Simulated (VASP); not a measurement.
# TlGa with PBE: from relaxation to properties, part 2 of 2

Wanted: the relaxed cell of TlGa and its properties. The cell is invented: other elements were put on sites of a known structure type. It may not be a known or stable phase. Left out of this account: 1 further run (elastic: elastic constants of a metal on too coarse a mesh).

VASP 6.6.1; PBE; plane waves and PAW (Tl_d, Ga_d); invented cell.

So far. Step 4 (Density, ELF and potential (PBE)): In this run the pressure is 0.07 GPa, with stress components up to 0.43 GPa and forces up to 0.000 eV/Å, so either the cell is not fully relaxed at these settings or the loop stopped before the stress settled. Step 5 (Bands along the symmetry lines (PBE)): There is no gap at this level. The relaxed cell has a = 3.492, c = 4.872 Å (conventional setting).

## (6) Density of states (PBE)

A density of states needs more k-points than a total energy; ISMEAR = -5 takes tetrahedra, and LORBIT projects the states on the PAW spheres. The mesh is finer than in the run before.

INCAR reads:

```
SYSTEM = TlGa
PREC = Accurate
ENCUT = 400
EDIFF = 1E-06
NELM = 100
ISMEAR = -5
SIGMA = 0.2
LREAL = .FALSE.
ALGO = Normal
GGA = PE
LORBIT = 11
LWAVE = .FALSE.
LCHARG = .FALSE.
NEDOS = 2001
```

POSCAR reads:

```
TlGa
1.0
    3.4917025654      0.0000000000      0.0000000000
   -1.7458512828      3.0239031263      0.0000000000
    0.0000000000      0.0000000000      4.8715932488
Tl Ga
1 1
Direct
    0.3333333300      0.6666666700      0.5000000000
    0.0000000000      0.0000000000      0.0000000000
```

KPOINTS reads:

```
Automatic mesh
0
Gamma
11 11 7
0 0 0
```

PAW data sets: Tl_d and Ga_d (PBE family, release 64).

Launch:

```sh
$ mpirun -np 1 vasp_std
```

Wall time 38 s (1 MPI rank of AMD EPYC 7R43, shared host); peak memory 0.15 GiB.

With tetrahedra the forces and stress of a metal are not exact derivatives of the energy.

This step gave:

| Item | Value |
| --- | --- |
| SCF cycles | 12 |
| irreducible k-points | 64 |
| free energy (TOTEN) | -4.860 eV |
| Fermi energy | 5.436 eV |
| pressure | 0.6224 GPa |
| DOS at the Fermi level | 0.7602 states/eV/cell |

The density of states has structure finer than the step of the table below, so its rows give means over 0.5 eV, whole bins alone (the curve runs from -12.0 to 3.51 eV). Peaks (eV: height): total -11.60: 31.2, -11.51: 22.2, -11.31: 35.3; Tl d -11.60: 29.3, -11.51: 20.9, -11.31: 33.8.

States under -12.0 eV and over 3.5 eV are left out. The density of states by energy, zero at the Fermi level; means over each step; values in states/eV/cell:

```
energy (eV)   total     Tl d
      -11.5    17.2     16.3
      -11.0    2.84     2.75
      -10.5       0        0
      -10.0  0.0330        0
       -9.5   0.202   9.8e-4
       -9.0   0.308  0.00306
       -8.5   0.408  0.00564
       -8.0   0.411  0.00683
       -7.5   0.449  0.00862
       -7.0   0.541   0.0116
       -6.5   0.657   0.0164
       -6.0   0.776   0.0206
       -5.5   0.708   0.0179
       -5.0   0.555   0.0134
       -4.5   0.840   0.0193
       -4.0    1.28   0.0292
       -3.5   0.574   0.0102
       -3.0   0.245  0.00391
       -2.5   0.107   8.9e-4
       -2.0   0.389  0.00457
       -1.5   0.879   0.0142
       -1.0    1.13   0.0199
       -0.5    1.09   0.0197
        0.0   0.780   0.0154
        0.5   0.898   0.0206
        1.0    1.07   0.0266
        1.5    1.13   0.0305
        2.0    1.12   0.0301
        2.5   0.975   0.0260
        3.0    1.27   0.0333
```

The finer mesh and the other smearing move the Fermi level by -0.21 eV from the 7×7×5 run, one measure of the sampling error in the zero of the bands above.

## (7) Independent-particle dielectric function (PBE)

LOPTICS sums transitions from filled to empty bands. NBANDS is raised for it.

INCAR, as its differences from that of step 6:

```diff
@@ -5,3 +5,3 @@
 NELM = 100
-ISMEAR = -5
+ISMEAR = 1
 SIGMA = 0.2
@@ -13,2 +13,5 @@
 LCHARG = .FALSE.
-NEDOS = 2001
+LOPTICS = .TRUE.
+NEDOS = 1500
+CSHIFT = 0.1
+NBANDS = 29
```

POSCAR is that of step 6.

KPOINTS is that of step 6.

Launch:

```sh
$ mpirun -np 1 vasp_std
```

The job ended after 57 s (1 MPI rank; peak memory 0.22 GiB).

These are independent-particle spectra without excitons or local fields, and fine structure depends on the mesh and on CSHIFT. The intraband (Drude) part is not in this spectrum.

Numbers from this step:

```
SCF cycles              : 11
bands                   : 29
free energy (TOTEN)     : -4.854 eV
energy at zero smearing : -4.853 eV
Fermi energy            : 5.368 eV
pressure                : 0.3636 GPa
```

The imaginary dielectric function has structure finer than the step of the table below, so its rows give means over 1 eV, whole bins alone (the curve runs from 0 to 25.0 eV). Peaks (eV: height): xx 0.3: 13.1, 1.0: 38.3, 1.7: 30.4; zz 0.3: 426.

Imaginary dielectric function against photon energy; means over each step:

```
photon energy (eV)     xx     zz
                 1   25.1   96.7
                 2   25.4   14.6
                 3   7.75   4.55
                 4   4.23   2.44
                 5   2.83   1.57
                 6   2.01  0.914
                 7   1.26  0.555
                 8  0.718  0.482
                 9  0.483  0.315
                10  0.354  0.240
                11  0.380  0.284
                12  0.518  0.581
                13  0.607  0.567
                14  0.515  0.551
                15  0.538  0.550
                16  0.488  0.481
                17  0.532  0.444
                18  0.512  0.405
                19  0.521  0.446
                20  0.489  0.465
                21  0.447  0.373
                22  0.397  0.412
                23  0.256  0.234
                24  0.256  0.257
```

The real dielectric function by photon energy:

```
photon energy (eV)      xx      zz
                 0    39.5     523
                 1    24.5   -44.5
                 2  -0.669   -22.7
                 3   -6.52   -11.8
                 4   -4.28   -7.00
                 5   -2.21   -3.76
                 6   -1.73   -2.36
                 7   -1.06   -1.42
                 8  -0.678  -0.823
                 9  -0.138  -0.396
                10   0.242   0.114
                11   0.633   0.541
                12   0.704   0.517
                13   0.661   0.571
                14   0.731   0.673
                15   0.737   0.600
                16   0.757   0.571
                17   0.737   0.607
                18   0.750   0.677
                19   0.751   0.721
                20   0.710   0.677
                21   0.657   0.681
                22   0.600   0.597
                23   0.646   0.642
                24   0.768   0.817
```

At these settings, which differ from those of the relaxation, the cell is under a pressure of 0.4 GPa.

## (8) What came out

```yaml
relaxed_volume: 25.72 Å³/atom
relaxed_conventional_cell_a_b_c: 3.492, 3.492, 4.872 Å; angles 90.0, 90.0, 120.0°
space_group_after_relaxing_within_0p02_a: P-6m2 (No. 187)
band_gap: none, a metal
dos_at_the_fermi_level: 0.760 states/eV/cell
```

With PBE, TlGa relaxes to 25.72 Å³/atom in space group P-6m2 (held by the symmetry of the run) and comes out as a metal. Bands along the symmetry lines (PBE): Of the bands kept, 3 cross the Fermi level on this path. Spin-orbit coupling is left out, and with elements this heavy it would split and shift bands near the Fermi level. The k-sampling is coarse for a metal, so the Fermi level, pressures and the shape of the cell carry errors. No search among competing phases was made. All values are for a static lattice at zero temperature.

[Lines on the potential files, build, host, timing and source positions are cut from VASP's logs without a mark.]

[Logs are printed without paths, hosts, clocks, repeated set-up lines and the standing remarks that a program may print on its own settings, such as how far it seeks lower states.]

[Hosts, paths, dates, database ids (printed as entryN), source tags and the programs' standing remarks are cut or masked in the printed files.]

[A measured line is paired with the nearest computed mode of its activity, which favours agreement.]

[In band tables of VASP the shares of atoms and orbitals are scaled to a sum of 1 inside the atoms' spheres.]
